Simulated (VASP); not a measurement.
Here is a VASP 6.6.1 calculation.

File INCAR:

```
SYSTEM = ZrGe2S
PREC = Accurate
ENCUT = 520
EDIFF = 1E-7
ISMEAR = -1
SIGMA = 0.05
LREAL = .FALSE.
LASPH = .TRUE.
NELM = 100
ALGO = Normal
ISIF = 2
LWAVE = .FALSE.
LCHARG = .FALSE.
LDIPOL = .TRUE.
IDIPOL = 3
DIPOL = 0.5 0.5 0.500
GGA = PE
IVDW = 2
IBRION = 2
NSW = 40
EDIFFG = -0.01
```

The input KPOINTS:

```
Automatic mesh
0
G
  5 5 1
  0 0 0
```

Contents of POSCAR:

```
ZrGe2S
1.0
    3.6260000000      0.0000000000      0.0000000000
    0.0000000000      3.6260000000      0.0000000000
    0.0000000000      0.0000000000     23.0190000000
Ge Zr S
4 2 2
Selective dynamics
Direct
    0.0000000000      0.0000000000      0.3258178027  F F F
    0.5000000000      0.5000000000      0.3258178027  F F F
    0.0000000000      0.0000000000      0.6741821973  T T T
    0.5000000000      0.5000000000      0.6741821973  T T T
    0.0000000000      0.5000000000      0.4219663756  F F F
    0.5000000000      0.0000000000      0.5780336244  T T T
    0.5000000000      0.0000000000      0.4574995439  F F F
    0.0000000000      0.5000000000      0.5425004561  T T T
```

Potentials or basis: VASP PAW PBE potentials, release 64 (Ge_d, Zr_sv, S).

Run with:

```sh
$ cat potpaw_PBE.64/Ge_d/POTCAR potpaw_PBE.64/Zr_sv/POTCAR potpaw_PBE.64/S/POTCAR > POTCAR
$ mpirun -np 1 vasp_std > vasp.out
```

Estimate the band gap on the k mesh.

none (metal or under the smearing width).

Predict the Hirshfeld charges.

Ge -0.05, -0.04; Zr +0.31, +0.32; S -0.21, -0.22 e.

Predict the dispersion energy per atom.

-0.337 eV.

Estimate the energy gained by relaxing.

13.0 meV/atom.

Final structure:
```
CELL_PARAMETERS angstrom
3.62600 0.00000 0.00000
0.00000 3.62600 0.00000
0.00000 0.00000 23.01900
ATOMIC_POSITIONS crystal
Ge 0.00000 0.00000 0.32582
Ge 0.50000 0.50000 0.32582
Ge 0.00000 0.00000 0.67736
Ge 0.50000 0.50000 0.67736
Zr 0.00000 0.50000 0.42197
Zr 0.50000 0.00000 0.57339
S 0.50000 0.00000 0.45750
S 0.00000 0.50000 0.54109
```

Caveat: atom-pairwise D2, TS and ULG terms overbind metals.

Time and hardware: the VASP run behind this (8 atoms in its input) took 13 min (wall time) on one MPI rank of Intel Xeon 6975P-C (Granite Rapids). The host was shared, so the time is rough.
